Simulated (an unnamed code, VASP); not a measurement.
# Cross-check of ZnS between VASP and the unnamed code

One calculation is typed for both programs; each brings its own data sets. How far apart do they land? The structure shown is the end of the unnamed-code relaxation below.

Program: the unnamed code. Level of theory: plane waves, with VASP 6.6.1 beside it; PBE. Results are calculated unless marked as measured.

## 1. The structure

The structure is trigonal, space group R3m (No. 160). Conventional cell: a = 3.772 Å, b = 3.772 Å, c = 9.544 Å, α = 90.00°, β = 90.00°, γ = 120.00°. Nearest to S lie 4 Zn at 2.33 to 2.35 Å. Zn has 4 S at 2.33 to 2.35 Å nearest. Farther neighbours and most contacts between anions are not listed.

Coordinates:

```cif
data_structure
_symmetry_space_group_name_H-M 'P 1'
_symmetry_Int_Tables_number 1
_cell_length_a 3.8555
_cell_length_b 3.8555
_cell_length_c 3.8555
_cell_angle_alpha 58.577
_cell_angle_beta 58.577
_cell_angle_gamma 58.577
_cell_volume 39.21
loop_
_atom_site_label
_atom_site_type_symbol
_atom_site_fract_x
_atom_site_fract_y
_atom_site_fract_z
_atom_site_occupancy
S1 S 0.99808 0.99808 0.99808 1
Zn2 Zn 0.75192 0.75192 0.75192 1
```

## 2. The unnamed code: relaxation, PBE

The unnamed code runs on its PAW soft_1 files.

This run makes the geometry at which the two programs are then compared.

input.yaml

```yaml
crystal:
  lattice:
    - [0.0472574141, 2.7146516554, 2.7146516554]
    - [2.7146516554, 0.0472574141, 2.7146516554]
    - [2.7146516554, 2.7146516554, 0.0472574141]
  atoms:
    - { symbol: S, position: [-0.0009294133, -0.0009294133, -0.0009294133] }
    - { symbol: Zn, position: [0.7509294133, 0.7509294133, 0.7509294133] }
  conventional_axes: [[-1, 1, 0], [0, -1, 1], [1, 1, 1]]
kpoints:
  mp_grid: { grid: [12, 12, 12] }
hamiltonian:
  xc: pbe
  pseudopotentials: { kind: paw, paw: { folder: soft_1 } }
scf:
  occupations: { method: fixed }
output:
  forces: true
  stress: true
  eigenvalues: true
relax:
  adjacent_minimum: "off"
  f_tol: 0.001
  max_steps: 60
  cell: { stress_tol: 0.01, fix: [a, b, gamma] }
```

The run is started by

```console
$ dft run input.yaml --threads 4 --pin off --max-ram 10240MiB --backend cpu --events-out ev --progress --plain --runs-dir out
```

Numbers of over 12 decimals in the logs are rounded to 6 here.

The log of the run:

```text
Engine: dft, aarch64-unknown-linux-gnu
Pseudopotentials: kind: paw
Pseudopotential: S, paw, valence charge 6, recommended cutoff 420 eV (normal), soft_1/S.paw
Pseudopotential: Zn, paw, valence charge 12, recommended cutoff 420 eV (normal), soft_1/Zn.paw
Functional definition: PBE
  parameter kappa = 0.804
  parameter beta = 0.066725
  exchange = pbe_x(kappa = kappa, mu = beta*pi^2/3)
  correlation = pbe_c(beta = beta)
Crystal: 2 atoms, lattice volume = 38.966 Å³
Basis set: ecut = 420 eV, 749 PW (Γ), exchange–correlation on 54×54×54 points (8 copies of the dense FFT grid, shifted against one another)
Bands: 13, of which v1, the nominal top of the filled ones, is band 9 counted from 1 (8 counted from 0)
Symmetry: 6 space group operations
Space group: R3m (ITA 160), of the structure as read, at distance tolerance 3.4e-5 Å
k-points: 189 of 1728 (time reversal used)
Non-local potential: S, projectors of the file, l = 0: 2, l = 1: 2, l = 2: 1
Non-local potential: Zn, projectors of the file, l = 0: 2, l = 1: 2, l = 2: 3, l = 3: 1
PAW form: soft (Blöchl's): semilocal exchange-correlation on the pseudo side does not see the compensation charge
PAW one-centre angular grid: S, 110 points (default); XC on 64 Gauss nodes
PAW one-centre angular grid: Zn, 590 points (default); XC on 64 Gauss nodes
Initial density: superposition of atomic densities (chi_scale 0.1, normalization cell, long waves kept (reshape's long-wave potential 0.00 eV rms))
Initial wavefunctions: pseudopotential atomic-orbital guess
Functional: x = pbe(κ = 0.804, μ = 0.219515), c = pbe(β = 0.066725)
SCF iter   1: F=—  HF=-4222.814506 eV  |F-HF|=—  |Δ(HF+E_count)|=         —  Δρ=4.13e-2  dr2=4.12e-1  ethr=3.10e-3  ⟨swp⟩=5.2  Hψ=14759  notcnv=0  defer=360
preconditioner: auto → none  [insulator: Δε(μ)=2.316 eV  Ē_g=12.605 eV  n_scr=14 (ndim 8)  ℏωp=25.2 eV  f_vac=0.000  ε∞_Penn≈5.0]
SCF iter   2: F=—  HF=-4222.730448 eV  |F-HF|=—  |Δ(HF+E_count)|=   8.41e-2  Δρ=1.46e-2  dr2=4.55e-2  ethr=2.29e-3  ⟨swp⟩=2.0  Hψ=5843  notcnv=0  defer=367
SCF iter   3: F=—  HF=-4222.723277 eV  |F-HF|=—  |Δ(HF+E_count)|=   7.17e-3  Δρ=1.05e-2  dr2=2.11e-2  ethr=2.53e-4  ⟨swp⟩=2.0  Hψ=4352  notcnv=0  defer=373
SCF iter   4: F=—  HF=-4222.719746 eV  |F-HF|=—  |Δ(HF+E_count)|=   3.53e-3  Δρ=2.52e-3  dr2=1.73e-3  ethr=1.17e-4  ⟨swp⟩=2.0  Hψ=5862  notcnv=0  defer=375
SCF iter   5: F=—  HF=-4222.719688 eV  |F-HF|=—  |Δ(HF+E_count)|=   5.81e-5  Δρ=6.39e-4  dr2=9.03e-5  ethr=9.61e-6  ⟨swp⟩=2.2  Hψ=4148  notcnv=0  defer=375
SCF iter   6: F=—  HF=-4222.719726 eV  |F-HF|=—  |Δ(HF+E_count)|=   3.81e-5  Δρ=1.06e-4  dr2=2.05e-6  ethr=5.02e-7  ⟨swp⟩=2.6  Hψ=4269  notcnv=0  defer=211
SCF iter   7: F=-4222.719726 eV  HF=-4222.719726 eV  |F-HF|=2.71e-8  |Δ(HF+E_count)|=   2.59e-7  Δρ=1.14e-5  dr2=5.83e-8  ethr=5.56e-10  ⟨swp⟩=7.6  Hψ=18692  notcnv=0
SCF 1 converged in 7 iterations: F = -4222.719726 eV  dr2 = 5.83e-8
  greatest PAW one-centre occupation: 0.983 electrons in one spin orbital (limit 2), on the Zn atom at site 1 (counted from 0), in its partial waves of l = 2
relax step   1: F+E_penalty+E_count = -4222.71972590 eV  Δ(F+E_penalty+E_count) = +0.000e0 eV  max|allowed force component| = 4.233e-2 eV/Å  Δτ_max = 0.0000 Å  P = +2.601 GPa  Ω = 38.966 Å³  fix = [a, b, gamma]  reactions: a +3.608, b +3.608 GPa  (7 SCF iters, dr2 threshold 1.00e-7 eV, accepted)
[...]
relax step   2: F+E_penalty+E_count = -4222.72049664 eV  Δ(F+E_penalty+E_count) = -7.707e-4 eV  max|allowed force component| = 2.792e-2 eV/Å  Δτ_max = 0.0041 Å  P = +2.269 GPa  Ω = 39.121 Å³  energy of the carried Pulay correction = -7.584e-5 eV  fix = [a, b, gamma]  reactions: a +3.345, b +3.345 GPa  (4 SCF iters, dr2 threshold 2.00e-7 eV, accepted)
[...]
relax step   3: F+E_penalty+E_count = -4222.72073219 eV  Δ(F+E_penalty+E_count) = -2.355e-4 eV  max|allowed force component| = 4.665e-3 eV/Å  Δτ_max = 0.0047 Å  P = +2.053 GPa  Ω = 39.217 Å³  energy of the carried Pulay correction = -1.228e-4 eV  fix = [a, b, gamma]  reactions: a +3.116, b +3.116 GPa  (5 SCF iters, dr2 threshold 4.87e-8 eV, accepted)
[...]
relax step   4: F+E_penalty+E_count = -4222.72074505 eV  Δ(F+E_penalty+E_count) = -1.286e-5 eV  max|allowed force component| = 1.796e-5 eV/Å  Δτ_max = 0.0006 Å  P = +2.072 GPa  Ω = 39.206 Å³  energy of the carried Pulay correction = -1.173e-4 eV  fix = [a, b, gamma]  reactions: a +3.108, b +3.108 GPa  (4 SCF iters, dr2 threshold 1.42e-8 eV, accepted)
[...]
relax step   5: F+E_penalty+E_count = -4222.72086046 eV  Δ(F+E_penalty+E_count) = -1.154e-4 eV  max|allowed force component| = 3.827e-5 eV/Å  Δτ_max = 0.0000 Å  P = +2.071 GPa  Ω = 39.206 Å³  fix = [a, b, gamma]  reactions: a +3.108, b +3.108 GPa  stress off target by 2.75e-3 GPa on what of the cell is left free  SCF on the basis re-selected at this cell (its energy is not comparable with the rows above)  (7 SCF iters)
basis re-selected at this cell: Δ(F+E_penalty+E_count) = -1.154e-4 eV, ΔP = -0.000 GPa vs the last step (what re-selecting the basis moved, of the pressure what is left beyond the Pulay correction that the steps carried, after the strain that the cell walked since its last selection, with what the two solves' SCF thresholds leave and, on support functions, any second-order correction that the steps lacked; it is no m [...]
SCF converged after 7 iterations
Free energy (F): -4222.720860 eV
Harris-Foulkes:  -4222.720860 eV  (|F-HF|=9.09e-13)
Internal energy: -4222.720860 eV  (E = F + TS)
E sigma→0 (E₀):  -4222.720860 eV
Fermi energy:    5.913425 eV
--- Per-component energies (eV) ---
  E_band       = 5.889834
  E_kinetic    = 253.474955
  E_local      = -2263.238044  (includes V_loc(G=0)·N_el)
  E_nonlocal   = 854.712182
  E_hartree    = 862.387399
  E_xc         = -167.478601
  E_vxc        = -133.899007  (∫ρ·V_xc dr)
  E_paw        = -2506.454113  (= ΣΔE_a)
  E_vpaw       = -429.934799  (= ΣTr[D̂ρ^β])
  E_aug_tail   = -0.000263  (compensation charges beyond the density's cutoff)
  E_ewald      = -1256.124376
  E_smearing   = -0.000000  (= −TS)
  E_closure    = -0.000000  (closes the sum)
  Σ components = -4222.720860   (vs F -4222.720860, Δ=0.00e0)
--- Forces (eV/Å), atoms counted from 1 ---
  atom   1  S     -0.00003827    -0.00003827    -0.00003827
  atom   2  Zn     0.00003827     0.00003827     0.00003827
  max |Σ_I F_I| component: 9.56e-10 eV/Å
--- Stress (GPa, compression-positive) ---
        2.071367      -1.037057      -1.037057
       -1.037057       2.071367      -1.037057
       -1.037057      -1.037057       2.071367
  P = ⅓ Tr σ = 2.0714 GPa (20.714 kbar)
--- Band table (eV; the first three rows and the last of 189) ---
  k-point 0: bands = [... 5 lower, -0.0033, 5.7282, 5.9134, 5.9134, 7.9622, 11.9695, 12.3647, 12.3647]
  k-point 1: bands = [... 5 lower, -0.0040, 5.2981, 5.6866, 5.8423, 8.4174, 12.0969, 12.2833, 12.4817]
  k-point 2: bands = [... 5 lower, -0.0039, 4.2077, 5.4985, 5.6590, 9.0353, 12.2562, 12.4745, 12.7399]
  k-point 188: bands = [... 5 lower, 0.1587, 0.4543, 5.0887, 5.0887, 9.4226, 12.9378, 12.9378, 14.6442]
--- Relaxed structure (4 steps of the walk, 4 accepted, 1 SCFs on fresh bases) ---
  F+E_penalty+E_count = -4222.72086046 eV   max|allowed force component| = 3.827e-5 eV/Å   (the final SCF, on the basis selected at the relaxed cell)
  cell:  # Å, volume = 39.2061 Å³
    - [0.058521, 2.725915, 2.725915]
    - [2.725915, 0.058521, 2.725915]
    - [2.725915, 2.725915, 0.058521]
  atoms:
    - { symbol: S, position: [-0.00192376, -0.00192376, -0.00192376] }
    - { symbol: Zn, position: [0.751924, 0.751924, 0.751924] }
```

Elapsed: 16 s, on 4 threads of Arm Neoverse V1, shared host; peak memory 0.44 GiB.

## 3. VASP: single point, PBE, pair 1

The same cell, functional and mesh now go to VASP, with its own data sets.

Lines of VASP's logs that name or quote its potential files are left out.

INCAR

```
SYSTEM = ZnS
PREC = Accurate
ENCUT = 500
EDIFF = 1E-06
NELM = 120
ISMEAR = 0
SIGMA = 0.01
LREAL = .FALSE.
ALGO = Normal
GGA = PE
NBANDS = 15
LORBIT = 11
LWAVE = .FALSE.
LCHARG = .FALSE.
ISIF = 2
LASPH = .TRUE.
GGA_COMPAT = .FALSE.
EFERMI = MIDGAP
KPAR = 2
```

POSCAR

```
ZnS
1.0
    0.0585211206      2.7259153619      2.7259153619
    2.7259153619      0.0585211206      2.7259153619
    2.7259153619      2.7259153619      0.0585211206
S Zn
1 1
Direct
    0.9980762425      0.9980762425      0.9980762425
    0.7519237575      0.7519237575      0.7519237575
```

KPOINTS

```
Automatic mesh
0
Gamma
12 12 12
0 0 0
```

The projector-augmented-wave data sets are S and Zn (PBE family, release 64).

The run is started by

```console
$ mpirun -np 2 vasp_std
```

The log of the run:

```text
[banner, memory and clock lines left out]
running    2 mpi-ranks, on    1 nodes
 distrk:  each k-point on    1 cores,    2 groups
 distr:  one band on    1 cores,    1 groups

 POSCAR found type information on POSCAR S Zn
 POSCAR found :  2 types and       2 ions
 LDA part: xc-table for (Slater+PW92), standard interpolation
 POSCAR, INCAR and KPOINTS ok, starting setup
 FFT: planning ... GRIDC
 FFT: planning ... GRID_SOFT
 FFT: planning ... GRID
 WAVECAR not read
 entering main loop
       N       E                     dE             d eps       ncg     rms          rms(c)
DAV:   1     0.804997414451E+02    0.80500E+02   -0.83990E+03  5670   0.138E+03
DAV:   2    -0.209466412298E+01   -0.82594E+02   -0.77319E+02  6391   0.261E+02
DAV:   3    -0.721237019439E+01   -0.51177E+01   -0.50914E+01  7070   0.621E+01
DAV:   4    -0.726472884107E+01   -0.52359E-01   -0.52341E-01  6895   0.659E+00
DAV:   5    -0.726532077848E+01   -0.59194E-03   -0.59192E-03  7175   0.674E-01    0.694E+00
DAV:   6    -0.685602324364E+01    0.40930E+00   -0.79089E-01  8662   0.321E+01    0.539E+00
DAV:   7    -0.683618767307E+01    0.19836E-01   -0.27251E-01  6489   0.489E+00    0.276E+00
DAV:   8    -0.683551821405E+01    0.66946E-03   -0.54707E-03  7130   0.877E-01    0.742E-01
DAV:   9    -0.683576101848E+01   -0.24280E-03   -0.12757E-03  6769   0.294E-01    0.926E-02
DAV:  10    -0.683592420491E+01   -0.16319E-03   -0.20251E-04  6672   0.125E-01    0.417E-02
DAV:  11    -0.683592093248E+01    0.32724E-05   -0.28933E-05  7133   0.667E-02    0.776E-03
DAV:  12    -0.683592161978E+01   -0.68729E-06   -0.35860E-06  6454   0.221E-02
   1 F= -.68359216E+01 E0= -.68359216E+01  d E =0.000000E+00
```

OUTCAR, selected parts (step 3):

```text
ion  position               nearest neighbor table
   1  0.998  0.998  0.998-   2 2.33   2 2.33   2 2.33   2 2.35
   2  0.752  0.752  0.752-   1 2.33   1 2.33   1 2.33   1 2.35

  LATTYP: Found a trigonal (rhomboedric) cell.
 ALAT       =     3.8554706382
 COS(alpha) =     0.5213482861

 Subroutine GETGRP returns: Found  6 space group operations
 (whereof  6 operations were pure point group operations)

The static configuration has the point symmetry C_3v.

 Found    189 irreducible k-points:

   k-points           NKPTS =    189   k-points in BZ     NKDIM =    189   number of bands    NBANDS=     15

   dimension x,y,z NGX =    28 NGY =   28 NGZ =   28
   dimension x,y,z NGXF=    56 NGYF=   56 NGZF=   56

   ENCUT  =  500.0 eV  36.75 Ry    6.06 a.u.   7.03  7.03  7.03*2*pi/ulx,y,z

   NELECT =      18.0000    total number of electrons

 k-points in reciprocal lattice and weights: Automatic mesh
   0.00000000  0.00000000  0.00000000       0.001
   0.08333333  0.00000000  0.00000000       0.003
   0.16666667 -0.00000000 -0.00000000       0.003
   0.25000000 -0.00000000 -0.00000000       0.003
   0.33333333  0.00000000  0.00000000       0.003
   0.41666667  0.00000000 -0.00000000       0.003
   0.50000000 -0.00000000 -0.00000000       0.002
   0.08333333  0.08333333  0.00000000       0.003
   0.16666667  0.08333333  0.00000000       0.007
[...]
-0.41666667  0.50000000  0.41666667       0.003
   0.50000000  0.50000000  0.50000000       0.001

 average (electrostatic) potential at core
       1 -88.5293       2 -36.2144

 E-fermi :   3.2556

 k-point     1 :       0.0000    0.0000    0.0000
  band No.  band energies     occupation
    ...
      5      -3.6934      2.00000
      6      -3.6934      2.00000
      7       2.0409      2.00000
      8       2.2269      2.00000
      9       2.2269      2.00000
     10       4.2843      0.00000
     11       8.3097      0.00000
     12       8.7070      0.00000
     13       8.7070      0.00000
     14      13.9414      0.00000
    ...

 k-point     2 :       0.0833    0.0000    0.0000
  band No.  band energies     occupation
    ...
      5      -3.6949      2.00000
      6      -3.6940      2.00000
      7       1.6108      2.00000
      8       1.9996      2.00000
      9       2.1558      2.00000
     10       4.7399      0.00000
     11       8.4380      0.00000
     12       8.6254      0.00000
     13       8.8248      0.00000
     14      13.5535      0.00000
    ...

 k-point     3 :       0.1667   -0.0000   -0.0000
  band No.  band energies     occupation
    ...
      5      -3.6972      2.00000
      6      -3.6939      2.00000
      7       0.5196      2.00000
      8       1.8117      2.00000
      9       1.9725      2.00000
     10       5.3581      0.00000
     11       8.5980      0.00000
     12       8.8178      0.00000
     13       9.0841      0.00000
     14      13.0309      0.00000
    ...

  Total        0.5452216      0.5452216      0.5452216     -0.2530523     -0.2530523     -0.2530523
  in kB       22.2807551     22.2807551     22.2807551    -10.3411076    -10.3411076    -10.3411076
  external PRESSURE =      22.2807551 kB  Pullay stress =       0.0000000 kB

  energy-cutoff  :      500.00
  volume of cell :       39.21
      direct lattice vectors                 reciprocal lattice vectors
     0.058521121  2.725915362  2.725915362    -0.189439603  0.185458109  0.185458109
     2.725915362  0.058521121  2.725915362     0.185458109 -0.189439603  0.185458109
     2.725915362  2.725915362  0.058521121     0.185458109  0.185458109 -0.189439603

 POSITION                                       TOTAL-FORCE (eV/Angst)
 -----------------------------------------------------------------------------------
      5.49975      5.49975      5.49975        -0.000782     -0.000782     -0.000782
      4.14336      4.14336      4.14336         0.000782      0.000782      0.000782
 -----------------------------------------------------------------------------------
    total drift:                                0.000633      0.000633      0.000634

  FREE ENERGIE OF THE ION-ELECTRON SYSTEM (eV)
  ---------------------------------------------------
  free  energy   TOTEN  =        -6.8359216198 eV

  energy  without entropy=       -6.8359216198  energy(sigma->0) =       -6.83592162

 total charge
# of ion       s       p       d       tot
------------------------------------------
    1        1.315   2.440   0.000   3.755
    2        0.521   0.481   9.800  10.802
--------------------------------------------------
tot          1.836   2.920   9.800  14.557

[... 3 further parts left out ...]
```

The run ends at a pressure of 2.23 GPa, with forces up to 0.0014 eV/Å.

## 4. Comparison

Known differences besides the potentials themselves: fixed occupations in the unnamed code, narrow Gaussian smearing in VASP; the cutoff is 420 eV in the unnamed code and 500 eV in VASP; the unnamed code's pressure holds a Pulay correction, VASP's none. Total energies have different zeros and are not compared.

Compared:

| quantity | unnamed code | VASP | difference |
| --- | --- | --- | --- |
| pressure (GPa) | 2.07 | 2.23 | -0.16 |
| gap on the k mesh (eV) | 2.049 | 2.057 | -0.009 |

A gap on the mesh is an upper bound, since the band edges may lie between its points.

## 5. The unnamed code: relaxation, PBE

This run makes the geometry at which the two programs are then compared. The cell compared in this pair holds 39.76 Å³, against 39.21 Å³ for the pair before.

The structure compared here is the end of the unnamed-code relaxation.

input.yaml, the sections that differ from step 2:

```yaml
crystal:
  lattice:
    - [0.0181455391, 2.712758089, 2.712758089]
    - [2.712758089, 0.0181455391, 2.712758089]
    - [2.712758089, 2.712758089, 0.0181455391]
  atoms:
    - { symbol: S, position: [0.0, 0.0, 0.0] }
    - { symbol: Zn, position: [0.75, 0.75, 0.75] }
  conventional_axes: [[-1, 1, 0], [0, -1, 1], [1, 1, 1]]
# kpoints, hamiltonian, scf, output, relax: as in step 2
```

The run is started by

```console
$ dft run input.yaml --threads 4 --pin off --max-ram 10240MiB --backend cpu --events-out ev --progress --plain --runs-dir out
```

The log of the run:

```text
[...]
Crystal: 2 atoms, lattice volume = 39.526 Å³
Basis set: ecut = 420 eV, 749 PW (Γ), exchange–correlation on 54×54×54 points (8 copies of the dense FFT grid, shifted against one another)
Bands: 13, of which v1, the nominal top of the filled ones, is band 9 counted from 1 (8 counted from 0)
Symmetry: 6 space group operations
[...]
k-points: 189 of 1728 (time reversal used)
[...]
k-point 188: bands = [... 5 lower, 0.0343, 0.3948, 4.8674, 4.8674, 9.0790, 12.6644, 12.6644, 14.4590]
--- Relaxed structure (4 steps of the walk, 4 accepted, 1 SCFs on fresh bases) ---
[...]
cell:  # Å, volume = 39.7650 Å³
    - [0.029112, 2.723724, 2.723724]
    - [2.723724, 0.029112, 2.723724]
    - [2.723724, 2.723724, 0.029112]
  atoms:
    - { symbol: S, position: [-0.000929413, -0.000929413, -0.000929413] }
    - { symbol: Zn, position: [0.750929, 0.750929, 0.750929] }
[key lines of the parts left out:]
SCF converged after 7 iterations
Free energy (F): -4222.732392 eV
Fermi energy:    5.697553 eV
P = ⅓ Tr σ = 1.0066 GPa (10.066 kbar)
```

Elapsed: 17 s, on 4 threads of Arm Neoverse V1, shared host; peak memory 0.44 GiB.

## 6. VASP: single point, PBE, pair 2

The same cell, functional and mesh now go to VASP, with its own data sets.

INCAR is that of step 3.

POSCAR

```
ZnS
1.0
    0.0291118751      2.7237244250      2.7237244250
    2.7237244250      0.0291118751      2.7237244250
    2.7237244250      2.7237244250      0.0291118751
S Zn
1 1
Direct
    0.9990705867      0.9990705867      0.9990705867
    0.7509294133      0.7509294133      0.7509294133
```

KPOINTS is that of step 3.

The run is started by

```console
$ mpirun -np 2 vasp_std
```

The log of the run:

```text
[... set-up lines as in an earlier step ...]
 entering main loop
       N       E                     dE             d eps       ncg     rms          rms(c)
DAV:   1     0.807171252114E+02    0.80717E+02   -0.84306E+03  5670   0.137E+03
DAV:   2    -0.204171117149E+01   -0.82759E+02   -0.77313E+02  6412   0.262E+02
DAV:   3    -0.722263119822E+01   -0.51809E+01   -0.51551E+01  7084   0.627E+01
DAV:   4    -0.727492255824E+01   -0.52291E-01   -0.52275E-01  6909   0.661E+00
[...]
DAV:  10    -0.684805133268E+01   -0.16664E-03   -0.19981E-04  6630   0.136E-01    0.467E-02
DAV:  11    -0.684804796952E+01    0.33632E-05   -0.30869E-05  7147   0.816E-02    0.681E-03
DAV:  12    -0.684804876823E+01   -0.79871E-06   -0.37909E-06  6594   0.232E-02
   1 F= -.68480488E+01 E0= -.68480488E+01  d E =0.000000E+00
```

Hardware: 2 MPI ranks of Intel Xeon Platinum 8375C at 2.90GHz (Ice Lake), shared host.

[end of part 1 of 2]

[Lines on the potential files, build, host, timing and source positions are cut from VASP's logs without a mark.]

[Logs are printed without paths, hosts, clocks, repeated set-up lines and the standing remarks that a program may print on its own settings, such as how far it seeks lower states.]

[Hosts, paths, dates, database ids (printed as entryN), source tags and the programs' standing remarks are cut or masked in the printed files.]

[VASP runs that did not converge can be left out without a line of their own.]
